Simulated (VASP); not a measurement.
# NbRu: single point with r2SCAN

The system is NbRu.

```xyz
2
Lattice="3.0750 0.0000 0.0000 0.0000 3.0750 0.0000 0.0000 0.0000 3.2110" Properties=species:S:1:pos:R:3 pbc="T T T"
Nb    0.0000    0.0000    0.0000
Ru    1.5375    1.5375    1.6055
```

This cell differs from its parent crystal: strain +0.025 along x and y, -0.050 along z.

| Item | Value |
| --- | --- |
| Program | VASP 6.6.1 |
| Task | single point |
| Functional | r2SCAN |
| Potentials or basis | VASP PAW PBE potentials, release 64 (Nb_sv, Ru_pv) |
| Cutoff | 520 eV |
| k mesh | 16 × 16 × 14 |
| Occupations | gaussian, width 0.15 eV |
| Spin | no spin polarisation |
| Dipole correction | no |
| Further INCAR settings | ALGO = Normal; EDIFF = 1e-06; NBANDS = 20 |

The pressure is 10.6 GPa.

Stress tensor (GPa, compression positive):
```
 8.65  0.00  0.00
 0.00  8.65  0.00
 0.00  0.00 14.46
```

Levels at points of the mesh, in eV from the Fermi level:
```
           k point  band 9  band 10  band 11  band 12  band 13  band 14  band 15  band 16  band 17  band 18
(0.00, 0.00, 0.00)   -6.45    -6.37    -2.71    -2.71    -2.31     0.65     1.29     3.78     3.83     3.83
(0.50, 0.00, 0.00)   -4.35    -4.17    -2.73    -2.57    -2.49    -1.56    -0.63    -0.12     1.54     1.85
(0.50, 0.50, 0.00)   -6.25    -4.78    -4.78     0.00     0.60     1.39     1.39     1.99     3.89     4.23
(0.00, 0.00, 0.50)   -4.59    -4.32    -2.82    -2.37    -2.37    -1.40    -0.01    -0.01     0.76     2.15
(0.50, 0.00, 0.50)   -6.17    -4.29    -4.25    -0.45     0.24     0.98     1.08     1.23     3.59     4.12
(0.50, 0.50, 0.50)   -3.81    -3.81    -3.38    -3.12    -3.12    -0.23     0.06     3.63     4.01     7.99
```

It took 18 min on 1 thread of AMD EPYC 7R13 (shared host), peak memory 0.3 GiB.

Caveat: the cell differs from its parent crystal (strain +0.025 along x and y, -0.050 along z); the PAW data sets were made with another functional, which shifts forces and pressure a little.
